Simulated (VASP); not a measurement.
# LaSb (P1) in VASP: notebook, part 2 of 2

VASP 6.6.1.

## (3) Single point, PBEsol

File INCAR:

```
SYSTEM = LaSb
  ALGO = Normal
  EDIFF = 1E-6
  ENCUT = 400
  GGA = PS
  GGA_COMPAT = .False.
  ISIF = 2
  ISMEAR = -1
  LASPH = .True.
  LCHARG = .False.
  LMAXMIX = 6
  LREAL = .False.
  LWAVE = .False.
  NBANDS = 24
  NELM = 200
  PREC = Accurate
  SIGMA = 0.08
```

File KPOINTS:

```
k-points
0
Gamma
  3 5 5
  0 0 0
```

File POSCAR:

```
LaSb
1.0
    0.0000000000      6.4900000000      6.4900000000
    3.2450000000      0.0000000000      3.2450000000
    3.2450000000      3.2450000000      0.0000000000
La Sb
2 2
Direct
    0.0051397535     -0.0073266564      0.0031688752
    0.4979802773     -0.0021303544     -0.0023605547
    0.2554171032      0.5114736518      0.4909725732
    0.7410234206      0.4993152542      0.5081053929
```

Potentials or basis: VASP PAW PBE potentials, release 64 (La, Sb).

Started as:

```sh
> cat potpaw_PBE.64/La/POTCAR potpaw_PBE.64/Sb/POTCAR > POTCAR
> mpirun -np 1 vasp_std > vasp.out
```

OUTCAR:

```text
SYSTEM = LaSb
   EDIFF = 1E-6
   ENCUT = 400
   GGA = PS
   ISIF = 2
   ISMEAR = -1
   LASPH = .True.
   LREAL = .False.
   NELM = 200
   PREC = Accurate

 ion  position               nearest neighbor table
   1  0.005  0.993  0.003-   3 3.21   3 3.22   4 3.28   3 3.31   4 3.32   4 3.32
   2  0.498  0.998  0.998-   3 3.15   4 3.20   4 3.21   3 3.22   4 3.23   3 3.27
   3  0.255  0.511  0.491-   2 3.15   1 3.21   2 3.22   1 3.22   2 3.27   1 3.31
   4  0.741  0.499  0.508-   2 3.20   2 3.21   2 3.23   1 3.28   1 3.32   1 3.32

  LATTYP: Found a trigonal (rhomboedric) cell.
 ALAT       =     7.9485942153
 COS(alpha) =     0.8333333333

  Lattice vectors:

 A1 = (   3.2450000000,  -3.2450000000,  -6.4900000000)
 A2 = (   6.4900000000,  -3.2450000000,  -3.2450000000)
 A3 = (   3.2450000000,  -6.4900000000,  -3.2450000000)

Analysis of symmetry for initial positions (statically):
=====================================================================
 Subroutine PRICEL returns:
 Original cell was already a primitive cell.

 Routine SETGRP: Setting up the symmetry group for a
 trigonal (rhombohedral) supercell.

 Subroutine GETGRP returns: Found  1 space group operations
 (whereof  1 operations were pure point group operations)
[... 192 lines left out ...]
 cond. band min:       6.7172099813   @ k =  -0.3333   0.0000   0.4000
 fundamental gap:      0.3107352642
 Fermi energy:         6.6121954219

 k-point     1 :       0.0000    0.0000    0.0000
  band No.  band energies     occupation
      1     -25.9975      2.00000
      2     -25.8259      2.00000
      3      -9.8982      2.00000
      4      -9.6144      2.00000
      5      -9.6059      2.00000
      6      -9.5297      2.00000
[... 637 lines left out ...]
     23       8.8326      0.00000
     24       8.8767      0.00000

 [... further k-points ...]

------------------------ aborting loop because EDIFF is reached ----------------------------------------

  FORCE on cell =-STRESS in cart. coord.  units (eV):
  Direction    XX          YY          ZZ          XY          YZ          ZX
  --------------------------------------------------------------------------------------
  -------------------------------------------------------------------------------------
  Total       -0.8533927     -0.7296552     -0.5778364      0.1227804     -0.0701884      0.1081850
  in kB      -10.0035792     -8.5531117     -6.7734726      1.4392481     -0.8227574      1.2681589
  external PRESSURE =      -8.4433878 kB  Pullay stress =       0.0000000 kB

 VOLUME and BASIS-vectors are now :
 -----------------------------------------------------------------------------
  energy-cutoff  :      400.00
  volume of cell :      136.68
      direct lattice vectors                 reciprocal lattice vectors
     0.000000000  6.490000000  6.490000000    -0.077041602  0.077041602  0.077041602
     3.245000000  0.000000000  3.245000000     0.154083205 -0.154083205  0.154083205
     3.245000000  3.245000000  0.000000000     0.154083205  0.154083205 -0.154083205

 POSITION                                       TOTAL-FORCE (eV/Angst)
 -----------------------------------------------------------------------------------
      3.23151      0.04364      3.25458         0.187358     -0.305355     -0.105916
      6.47543      6.46923      6.46998         0.024928      0.140668      0.228123
      3.25294      3.25086      3.31739        -0.010087     -0.052759     -0.451733
      3.26908      6.45804      6.42952        -0.202200      0.217446      0.329527
 -----------------------------------------------------------------------------------
    total drift:                               -0.000038      0.000112     -0.000021

  FREE ENERGIE OF THE ION-ELECTRON SYSTEM (eV)
  ---------------------------------------------------
  free  energy   TOTEN  =       -24.7633686732 eV

  energy  without entropy=      -24.7491811827  energy(sigma->0) =      -24.75627493
```

OSZICAR:

```text
N       E                     dE             d eps       ncg     rms          rms(c)
DAV:   1     0.303337353697E+03    0.30334E+03   -0.91180E+03  1824   0.127E+03
DAV:   2     0.206413473265E+02   -0.28270E+03   -0.27536E+03  2704   0.271E+02
DAV:   3    -0.220570390659E+02   -0.42698E+02   -0.41771E+02  2744   0.139E+02
DAV:   4    -0.246353518343E+02   -0.25783E+01   -0.25490E+01  3584   0.311E+01
DAV:   5    -0.248852057410E+02   -0.24985E+00   -0.24948E+00  2936   0.909E+00    0.503E+00
DAV:   6    -0.247852784411E+02    0.99927E-01   -0.97349E-01  3496   0.566E+00    0.304E+00
DAV:   7    -0.247591434120E+02    0.26135E-01   -0.15264E-01  2936   0.278E+00    0.991E-01
DAV:   8    -0.247628651520E+02   -0.37217E-02   -0.31038E-02  3552   0.154E+00    0.174E-01
DAV:   9    -0.247629426171E+02   -0.77465E-04   -0.26956E-03  3128   0.349E-01    0.849E-02
DAV:  10    -0.247632033791E+02   -0.26076E-03   -0.10489E-03  3608   0.200E-01    0.545E-02
DAV:  11    -0.247633353948E+02   -0.13202E-03   -0.47851E-04  3304   0.103E-01    0.206E-02
DAV:  12    -0.247633604041E+02   -0.25009E-04   -0.13221E-04  3648   0.626E-02    0.133E-02
DAV:  13    -0.247633674900E+02   -0.70859E-05   -0.44705E-05  3488   0.284E-02    0.628E-03
DAV:  14    -0.247633683472E+02   -0.85723E-06   -0.16178E-05  3648   0.182E-02    0.159E-03
DAV:  15    -0.247633686732E+02   -0.32599E-06   -0.16443E-06  2288   0.816E-03
   1 F= -.24763369E+02 E0= -.24756275E+02  d E =-.141875E-01
```

Wall time 2.5 min (1 thread of Intel Xeon (Emerald Rapids), shared host); peak memory 0.27 GiB.

What came out:

```
Free energy            : -24.7634 eV
Pressure               : -0.8 GPa
Largest force          : 0.455 eV/Å
Band gap on the k mesh : zero (bands 16 and 17 overlap by 0.39 eV)
```

Forces in eV/Å, atoms in the order of the input:
```
La   0.187 -0.305 -0.106
La   0.025  0.141  0.228
Sb  -0.010 -0.053 -0.452
Sb  -0.202  0.217  0.330
```

Stress tensor (GPa, compression positive):
```
-1.00  0.14  0.13
 0.14 -0.86 -0.08
 0.13 -0.08 -0.68
```

Levels at points of the mesh, in eV from the Fermi level:
```
           k point  band 14  band 15  band 16  band 17  band 18  band 19
(0.00, 0.00, 0.00)     0.17     0.19     0.19     1.20     1.20     1.21
```

Caveat: semilocal functionals underestimate gaps, and a narrow one can read as zero; the PAW data sets were made with another functional, which shifts forces and pressure a little; spin-orbit coupling is left out, which moves the levels of the heavy elements.

The gap in the log of VASP goes by the Fermi energy; the results here count the filled bands.